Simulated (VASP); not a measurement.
# CrTe2: convergence with the plane-wave cutoff and precision settings, part 3 of 3

Aim: find what the plane-wave cutoff and precision settings change for CrTe2, and what they cost. The series runs use LDA. The start is a computed cell from the Materials Project.

VASP 6.6.1; LDA, spin-polarised from a ferromagnetic start (one magnetic atom a cell); plane waves and PAW (Cr_pv, Te).

Still holding for the runs below: The cell holds one magnetic atom, so no antiferromagnetic order fits into it. The k-mesh is coarse for a metal.

So far. Step 11 (Precision settings: PREC = Low): The series starts at -6.0982 eV an atom and -6.16 GPa, after 16 cycles in 23 s. Step 12 (Precision settings: PREC = Medium): Against the first of the series the energy moves by -0.10 meV an atom and the pressure by +0.04 GPa, after 16 cycles in 24 s.

## 13. Precision settings: PREC = Normal

The input, INCAR:

```
SYSTEM = CrTe2
PREC = Normal
ENCUT = 400
EDIFF = 1E-06
NELM = 100
ISMEAR = -1
SIGMA = 0.05
LREAL = .FALSE.
ALGO = Normal
GGA = CA
NBANDS = 21
ISPIN = 2
MAGMOM = 3 0 0
LASPH = .TRUE.
LMAXMIX = 4
LORBIT = 11
LWAVE = .FALSE.
LCHARG = .FALSE.
KPAR = 4
ISIF = 2
```

The input, POSCAR:

```
CrTe2
1.0
    3.8632595901      0.0000000000      0.0000000000
   -1.9316297951      3.3456809465      0.0000000000
    0.0000000000      0.0000000000      6.1995532122
Cr Te
1 2
Direct
    0.0000000000      0.0000000000      0.5000000000
    0.3333333300      0.6666666700      0.2521245300
    0.6666666700      0.3333333300      0.7478754700
```

The input, KPOINTS:

```
Automatic mesh
0
Gamma
7 7 4
0 0 0
```

The projector-augmented-wave data sets are Cr_pv and Te (PBE family, release 64).

Run with:

```console
$ mpirun -np 4 vasp_std
```

The program printed:

```text
[... set-up lines as in an earlier step ...]
 entering main loop
       N       E                     dE             d eps       ncg     rms          rms(c)
DAV:   1     0.114382504565E+03    0.11438E+03   -0.10671E+04  2768   0.825E+02
DAV:   2    -0.133321393550E+02   -0.12771E+03   -0.12331E+03  2555   0.215E+02
DAV:   3    -0.197568517541E+02   -0.64247E+01   -0.63567E+01  2817   0.495E+01
DAV:   4    -0.198791107093E+02   -0.12226E+00   -0.12219E+00  3052   0.676E+00
[...]
DAV:  14    -0.183019156725E+02   -0.20049E-04   -0.42627E-05  2853   0.345E-02    0.366E-02
DAV:  15    -0.183019173712E+02   -0.16987E-05   -0.64655E-06  2588   0.116E-02    0.138E-02
DAV:  16    -0.183019172685E+02    0.10271E-06   -0.88765E-07  1504   0.591E-03
   1 F= -.18301917E+02 E0= -.18294664E+02  d E =-.145060E-01  mag=     2.4416
```

Run time: 19 s. Hardware: 4 MPI ranks of AMD EPYC 7R43, shared host; peak memory 0.54 GiB; 68 s of CPU time.

OUTCAR, selected parts (step 13):

```text
  Total       -3.2004501     -3.2004501     -2.8205134      0.0000000      0.0000000      0.0000000
  in kB      -63.9915809    -63.9915809    -56.3949143      0.0000000      0.0000000      0.0000000
  external PRESSURE =     -61.4593587 kB  Pullay stress =       0.0000000 kB

 POSITION                                       TOTAL-FORCE (eV/Angst)
 -----------------------------------------------------------------------------------
      0.00000      0.00000      3.09978         0.000000      0.000000      0.000000
     -0.00000      2.23045      1.56306         0.000000     -0.000000      0.380160
      1.93163      1.11523      4.63649        -0.000000      0.000000     -0.380160
 -----------------------------------------------------------------------------------
    total drift:                               -0.000000     -0.000000      0.000000

  FREE ENERGIE OF THE ION-ELECTRON SYSTEM (eV)
  ---------------------------------------------------
  free  energy   TOTEN  =       -18.3019172685 eV

  energy  without entropy=      -18.2874112741  energy(sigma->0) =      -18.29466427

[... 3 parts as in an earlier step ...]

[... 1 further part left out ...]
[key lines of the parts left out:]
E-fermi :   5.8655
```

Against the first of the series the energy moves by +0.02 meV an atom and the pressure by +0.01 GPa, after 16 cycles in 19 s.

## 14. Precision settings: PREC = Single

INCAR: that of step 13 with these lines changed.

```diff
@@ -1,3 +1,3 @@
 SYSTEM = CrTe2
-PREC = Normal
+PREC = Single
 ENCUT = 400
```

POSCAR is that of step 13.

KPOINTS is that of step 13.

Run with:

```console
$ mpirun -np 4 vasp_std
```

The program printed:

```text
[... set-up lines as in an earlier step ...]
 entering main loop
       N       E                     dE             d eps       ncg     rms          rms(c)
DAV:   1     0.114382032332E+03    0.11438E+03   -0.10671E+04  2768   0.825E+02
DAV:   2    -0.133328359350E+02   -0.12771E+03   -0.12331E+03  2555   0.215E+02
DAV:   3    -0.197575430058E+02   -0.64247E+01   -0.63567E+01  2817   0.495E+01
DAV:   4    -0.198797990189E+02   -0.12226E+00   -0.12219E+00  3052   0.676E+00
[...]
DAV:  14    -0.183027739493E+02   -0.20042E-04   -0.42594E-05  2853   0.345E-02    0.366E-02
DAV:  15    -0.183027756446E+02   -0.16952E-05   -0.64674E-06  2588   0.116E-02    0.138E-02
DAV:  16    -0.183027755429E+02    0.10168E-06   -0.88761E-07  1504   0.591E-03
   1 F= -.18302776E+02 E0= -.18295523E+02  d E =-.145052E-01  mag=     2.4417
```

Run time: 30 s. Hardware: 4 MPI ranks; peak memory 0.56 GiB.

From OUTCAR (step 14):

```text
  Total       -3.1882087     -3.1882087     -2.8017298      0.0000000      0.0000000      0.0000000
  in kB      -63.7468187    -63.7468187    -56.0193444      0.0000000      0.0000000      0.0000000
  external PRESSURE =     -61.1709939 kB  Pullay stress =       0.0000000 kB

 POSITION                                       TOTAL-FORCE (eV/Angst)
 -----------------------------------------------------------------------------------
      0.00000      0.00000      3.09978         0.000000      0.000000      0.000000
     -0.00000      2.23045      1.56306        -0.000000      0.000000      0.379470
      1.93163      1.11523      4.63649         0.000000     -0.000000     -0.379470
 -----------------------------------------------------------------------------------
    total drift:                               -0.000000      0.000000      0.000000

  FREE ENERGIE OF THE ION-ELECTRON SYSTEM (eV)
  ---------------------------------------------------
  free  energy   TOTEN  =       -18.3027755429 eV

  energy  without entropy=      -18.2882703402  energy(sigma->0) =      -18.29552294

[... 3 parts as in an earlier step ...]

[... 1 further part left out ...]
[key lines of the parts left out:]
E-fermi :   5.8655
```

Against the first of the series the energy moves by -0.27 meV an atom and the pressure by +0.04 GPa, after 16 cycles in 30 s.

## 15. Precision settings: PREC = Accurate

INCAR: that of step 14 with these lines changed.

```diff
@@ -1,3 +1,3 @@
 SYSTEM = CrTe2
-PREC = Single
+PREC = Accurate
 ENCUT = 400
```

POSCAR is that of step 14.

KPOINTS is that of step 14.

Run with:

```console
$ mpirun -np 4 vasp_std
```

The program printed:

```text
[... set-up lines as in an earlier step ...]
 entering main loop
       N       E                     dE             d eps       ncg     rms          rms(c)
DAV:   1     0.114382742362E+03    0.11438E+03   -0.10671E+04  2768   0.825E+02
DAV:   2    -0.133321237925E+02   -0.12771E+03   -0.12331E+03  2555   0.215E+02
DAV:   3    -0.197568442384E+02   -0.64247E+01   -0.63567E+01  2817   0.495E+01
DAV:   4    -0.198791010727E+02   -0.12226E+00   -0.12219E+00  3052   0.676E+00
[...]
DAV:  14    -0.183019030596E+02   -0.20049E-04   -0.42618E-05  2845   0.345E-02    0.366E-02
DAV:  15    -0.183019047559E+02   -0.16964E-05   -0.64638E-06  2588   0.116E-02    0.138E-02
DAV:  16    -0.183019046533E+02    0.10259E-06   -0.88753E-07  1504   0.591E-03
   1 F= -.18301905E+02 E0= -.18294652E+02  d E =-.145059E-01  mag=     2.4416
```

It took 47 s on 4 MPI ranks; peak memory 0.66 GiB; 2.9 min of CPU time.

Parts of OUTCAR (step 15):

```text
  Total       -3.1982008     -3.1982008     -2.8263356      0.0000000     -0.0000000      0.0000000
  in kB      -63.9466072    -63.9466072    -56.5113275      0.0000000     -0.0000000      0.0000000
  external PRESSURE =     -61.4681806 kB  Pullay stress =       0.0000000 kB

 POSITION                                       TOTAL-FORCE (eV/Angst)
 -----------------------------------------------------------------------------------
      0.00000      0.00000      3.09978         0.000000      0.000000     -0.000000
     -0.00000      2.23045      1.56306        -0.000000      0.000000      0.380272
      1.93163      1.11523      4.63649         0.000000     -0.000000     -0.380272
 -----------------------------------------------------------------------------------
    total drift:                                0.000000     -0.000000     -0.000000

  FREE ENERGIE OF THE ION-ELECTRON SYSTEM (eV)
  ---------------------------------------------------
  free  energy   TOTEN  =       -18.3019046533 eV

  energy  without entropy=      -18.2873987468  energy(sigma->0) =      -18.29465170

[... 3 parts as in an earlier step ...]

[... 1 further part left out ...]
[key lines of the parts left out:]
E-fermi :   5.8655
```

Against the first of the series the energy moves by +0.02 meV an atom and the pressure by +0.01 GPa, after 16 cycles in 47 s.

## 16. Precision settings: LREAL = Auto

INCAR: that of step 15 with these lines changed.

```diff
@@ -7,3 +7,3 @@
 SIGMA = 0.05
-LREAL = .FALSE.
+LREAL = Auto
 ALGO = Normal
```

POSCAR is that of step 15.

KPOINTS is that of step 15.

Run with:

```console
$ mpirun -np 4 vasp_std
```

The program printed:

```text
[banner, memory and clock lines left out]
running    4 mpi-ranks, on    1 nodes
[...]
|                                                                             |
|               ----> ADVICE to this user running VASP <----                  |
|                                                                             |
|     You have a (more or less) 'small supercell' and for smaller cells       |
|     it is recommended to use the reciprocal-space projection scheme!        |
|     The real-space optimization is not efficient for small cells and it     |
|     is also less accurate ...                                               |
|     Therefore, set LREAL=.FALSE. in the INCAR file.                         |
|                                                                             |

 [... a notice as in an earlier step ...]

 LDA part: xc-table for (Slater(with rela. corr.)+CA(PZ))
 , standard interpolation
 POSCAR, INCAR and KPOINTS ok, starting setup
[...]
entering main loop
       N       E                     dE             d eps       ncg     rms          rms(c)
DAV:   1     0.114381278014E+03    0.11438E+03   -0.10671E+04  2768   0.825E+02
DAV:   2    -0.133326388126E+02   -0.12771E+03   -0.12331E+03  2555   0.215E+02
DAV:   3    -0.197572374547E+02   -0.64246E+01   -0.63566E+01  2817   0.495E+01
DAV:   4    -0.198794957259E+02   -0.12226E+00   -0.12219E+00  3052   0.676E+00
[...]
DAV:  14    -0.183024016043E+02   -0.20048E-04   -0.42605E-05  2840   0.345E-02    0.366E-02
DAV:  15    -0.183024032994E+02   -0.16951E-05   -0.64694E-06  2598   0.116E-02    0.139E-02
DAV:  16    -0.183024031967E+02    0.10269E-06   -0.88790E-07  1504   0.591E-03
   1 F= -.18302403E+02 E0= -.18295151E+02  d E =-.145051E-01  mag=     2.4417
```

The job ended after 65 s (4 MPI ranks; peak memory 0.62 GiB; 4 min of CPU time).

From OUTCAR (step 16):

```text
  Total       -3.2027420     -3.2027420     -2.8114937      0.0000000      0.0000000      0.0000000
  in kB      -64.0374059    -64.0374059    -56.2145699      0.0000000      0.0000000      0.0000000
  external PRESSURE =     -61.4297939 kB  Pullay stress =       0.0000000 kB

 POSITION                                       TOTAL-FORCE (eV/Angst)
 -----------------------------------------------------------------------------------
      0.00000      0.00000      3.09978         0.000000      0.000000      0.000000
     -0.00000      2.23045      1.56306         0.000000     -0.000000      0.380306
      1.93163      1.11523      4.63649        -0.000000      0.000000     -0.380306
 -----------------------------------------------------------------------------------
    total drift:                                0.000000     -0.000000     -0.000000

  FREE ENERGIE OF THE ION-ELECTRON SYSTEM (eV)
  ---------------------------------------------------
  free  energy   TOTEN  =       -18.3024031967 eV

  energy  without entropy=      -18.2878980850  energy(sigma->0) =      -18.29515064

[... 3 parts as in an earlier step ...]

[... 1 further part left out ...]
[key lines of the parts left out:]
E-fermi :   5.8655
```

Against PREC = Accurate, on which this run builds, the energy moves by -0.17 meV an atom while the pressure stays within 0.01 GPa, after 16 cycles in 65 s.

## 17. Precision settings: ADDGRID on

INCAR: that of step 16 with these lines changed.

```diff
@@ -7,3 +7,3 @@
 SIGMA = 0.05
-LREAL = Auto
+LREAL = .FALSE.
 ALGO = Normal
@@ -20 +20,2 @@
 ISIF = 2
+ADDGRID = .TRUE.
```

POSCAR is that of step 16.

KPOINTS is that of step 16.

Run with:

```console
$ mpirun -np 4 vasp_std
```

The program printed:

```text
[... set-up lines as in an earlier step ...]
 entering main loop
       N       E                     dE             d eps       ncg     rms          rms(c)
DAV:   1     0.114382722341E+03    0.11438E+03   -0.10671E+04  2768   0.825E+02
DAV:   2    -0.133321425429E+02   -0.12771E+03   -0.12331E+03  2555   0.215E+02
DAV:   3    -0.197568624960E+02   -0.64247E+01   -0.63567E+01  2817   0.495E+01
DAV:   4    -0.198791193039E+02   -0.12226E+00   -0.12219E+00  3052   0.676E+00
[...]
DAV:  14    -0.183019248816E+02   -0.20050E-04   -0.42617E-05  2845   0.345E-02    0.366E-02
DAV:  15    -0.183019265779E+02   -0.16964E-05   -0.64639E-06  2588   0.116E-02    0.138E-02
DAV:  16    -0.183019264758E+02    0.10209E-06   -0.88754E-07  1504   0.591E-03
   1 F= -.18301926E+02 E0= -.18294674E+02  d E =-.145059E-01  mag=     2.4416
```

It took 58 s on 4 MPI ranks; peak memory 0.96 GiB.

OUTCAR, selected parts (step 17):

```text
  Total       -3.1978080     -3.1978080     -2.8248525      0.0000000      0.0000000      0.0000000
  in kB      -63.9387535    -63.9387535    -56.4816721      0.0000000      0.0000000      0.0000000
  external PRESSURE =     -61.4530597 kB  Pullay stress =       0.0000000 kB

 POSITION                                       TOTAL-FORCE (eV/Angst)
 -----------------------------------------------------------------------------------
      0.00000      0.00000      3.09978         0.000000      0.000000      0.000000
     -0.00000      2.23045      1.56306         0.000000     -0.000000      0.380226
      1.93163      1.11523      4.63649        -0.000000      0.000000     -0.380226
 -----------------------------------------------------------------------------------
    total drift:                                0.000000     -0.000000     -0.000000

  FREE ENERGIE OF THE ION-ELECTRON SYSTEM (eV)
  ---------------------------------------------------
  free  energy   TOTEN  =       -18.3019264758 eV

  energy  without entropy=      -18.2874205886  energy(sigma->0) =      -18.29467353

[... 3 parts as in an earlier step ...]

[... 1 further part left out ...]
[key lines of the parts left out:]
E-fermi :   5.8655
```

Against PREC = Accurate, on which this run builds, the energy moves by -0.01 meV an atom while the pressure stays within 0.01 GPa, after 16 cycles in 58 s.

## 18. Precision settings: LASPH off

INCAR: that of step 17 with these lines changed.

```diff
@@ -13,3 +13,3 @@
 MAGMOM = 3 0 0
-LASPH = .TRUE.
+LASPH = .FALSE.
 LMAXMIX = 4
@@ -20,2 +20 @@
 ISIF = 2
-ADDGRID = .TRUE.
```

POSCAR is that of step 17.

KPOINTS is that of step 17.

Run with:

```console
$ mpirun -np 4 vasp_std
```

The program printed:

```text
[... set-up lines as in an earlier step ...]
 entering main loop
       N       E                     dE             d eps       ncg     rms          rms(c)
DAV:   1     0.114382742363E+03    0.11438E+03   -0.10671E+04  2768   0.825E+02
DAV:   2    -0.133321237924E+02   -0.12771E+03   -0.12331E+03  2555   0.215E+02
DAV:   3    -0.197568442381E+02   -0.64247E+01   -0.63567E+01  2817   0.495E+01
DAV:   4    -0.198791010733E+02   -0.12226E+00   -0.12219E+00  3052   0.676E+00
[...]
DAV:  14    -0.183017621556E+02   -0.20052E-04   -0.42637E-05  2845   0.345E-02    0.366E-02
DAV:  15    -0.183017638470E+02   -0.16915E-05   -0.64640E-06  2588   0.116E-02    0.138E-02
DAV:  16    -0.183017637441E+02    0.10298E-06   -0.88821E-07  1504   0.591E-03
   1 F= -.18301764E+02 E0= -.18294508E+02  d E =-.145108E-01  mag=     2.4414
```

Wall time 32 s (4 MPI ranks); peak memory 0.67 GiB; 2.1 min of CPU time.

From OUTCAR (step 18):

```text
  Total       -3.1984386     -3.1984386     -2.8264176      0.0000000      0.0000000      0.0000000
  in kB      -63.9513609    -63.9513609    -56.5129671      0.0000000      0.0000000      0.0000000
  external PRESSURE =     -61.4718963 kB  Pullay stress =       0.0000000 kB

 POSITION                                       TOTAL-FORCE (eV/Angst)
 -----------------------------------------------------------------------------------
      0.00000      0.00000      3.09978         0.000000      0.000000      0.000000
     -0.00000      2.23045      1.56306        -0.000000      0.000000      0.380336
      1.93163      1.11523      4.63649         0.000000      0.000000     -0.380336
 -----------------------------------------------------------------------------------
    total drift:                                0.000000     -0.000000     -0.000000

  FREE ENERGIE OF THE ION-ELECTRON SYSTEM (eV)
  ---------------------------------------------------
  free  energy   TOTEN  =       -18.3017637441 eV

  energy  without entropy=      -18.2872529295  energy(sigma->0) =      -18.29450834

[... 3 parts as in an earlier step ...]

[... 1 further part left out ...]
[key lines of the parts left out:]
E-fermi :   5.8656
```

Against PREC = Accurate, on which this run builds, the energy moves by +0.05 meV an atom while the pressure stays within 0.01 GPa, after 16 cycles in 32 s.

## 19. The precision settings series as a table

This step: convergence of LDA results with the precision; plane waves and PAW (VASP 6.6.1).

This step runs nothing: it gathers the runs above.

Differences are taken from the run with PREC = Normal. Results of the series, by row:

| setting | status | energy less the reference (meV/atom) | pressure (GPa) | largest force difference (meV/Å) | moment (μB) | SCF cycles | wall time (s) |
| --- | --- | --- | --- | --- | --- | --- | --- |
| PREC = Low | converged | -0.0196 | -6.157 | 0.099 | 2.442 | 16 | 23 |
| PREC = Medium | converged | -0.1181 | -6.122 | 0.512 | 2.442 | 16 | 24 |
| PREC = Normal | converged | 0 | -6.146 | 0 | 2.442 | 16 | 18.8 |
| PREC = Single | converged | -0.2862 | -6.117 | 0.69 | 2.442 | 16 | 30 |
| PREC = Accurate | converged | 0.00419 | -6.147 | 0.112 | 2.442 | 16 | 47 |
| LREAL = Auto | converged | -0.1621 | -6.143 | 0.146 | 2.442 | 16 | 65 |
| ADDGRID = .TRUE. | converged | -0.003087 | -6.145 | 0.066 | 2.442 | 16 | 58 |
| LASPH = .FALSE. | converged | 0.05198 | -6.147 | 0.176 | 2.441 | 16 | 32 |

## 20. Outcome

```
plane-wave cutoff from which the energy stays within 10 meV/atom of the reference : ENCUT = 270
plane-wave cutoff from which the energy stays within 1 meV/atom of the reference  : ENCUT = 430
plane-wave cutoff from which the pressure stays within 0.2 GPa of the reference   : ENCUT = 310
spread of the pressure over the plane-wave cutoff                                 : 126 GPa
spread of the energy over the plane-wave cutoff                                   : 2131 meV/atom
spread of the pressure over the precision settings                                : 0.0403 GPa
spread of the energy over the precision settings                                  : 0.338 meV/atom
```

In words: From ENCUT = 430 on, the energy stays within 1 meV an atom of the reference, at 70 % of its time. The pressure holds within 0.2 GPa from ENCUT = 310 on. These cutoffs are 0.6 to 2 times the default of the data sets, about 270 eV; at the default the run is off by +2.5 meV an atom, -1.41 GPa, 4.0 meV/Å in forces, and at 1.3 times by -4.0 meV an atom, -0.10 GPa, 1.9 meV/Å in forces. Energy differences between like cells converge faster than these totals. Among the precision settings, PREC = Single moves the energy most against PREC = Accurate (-0.3 meV an atom), and PREC = Single the pressure (+0.03 GPa). The fastest converged run is PREC = Normal, at 19 s against 47 s; on a shared host such times are rough. LREAL = Auto is slower here: projection in real space pays only in large cells. LASPH acts on gradient terms inside the spheres, which LDA lacks, so this test can't show its weight. Differences are taken from the run with ENCUT = 530, which is itself not the exact limit. The runs at ENCUT = 160; ENCUT = 200; ENCUT = 240 are over 30 meV an atom or 2 GPa off and describe the material poorly.

[Lines on the potential files, build, host, timing and source positions are cut from VASP's logs without a mark.]

[Logs are printed without paths, hosts, clocks, repeated set-up lines and the standing remarks that a program may print on its own settings, such as how far it seeks lower states.]

[Hosts, paths, dates, database ids (printed as entryN), source tags and the programs' standing remarks are cut or masked in the printed files.]

[A measured line is paired with the nearest computed mode of its activity, which favours agreement.]

[In band tables of VASP the shares of atoms and orbitals are scaled to a sum of 1 inside the atoms' spheres.]
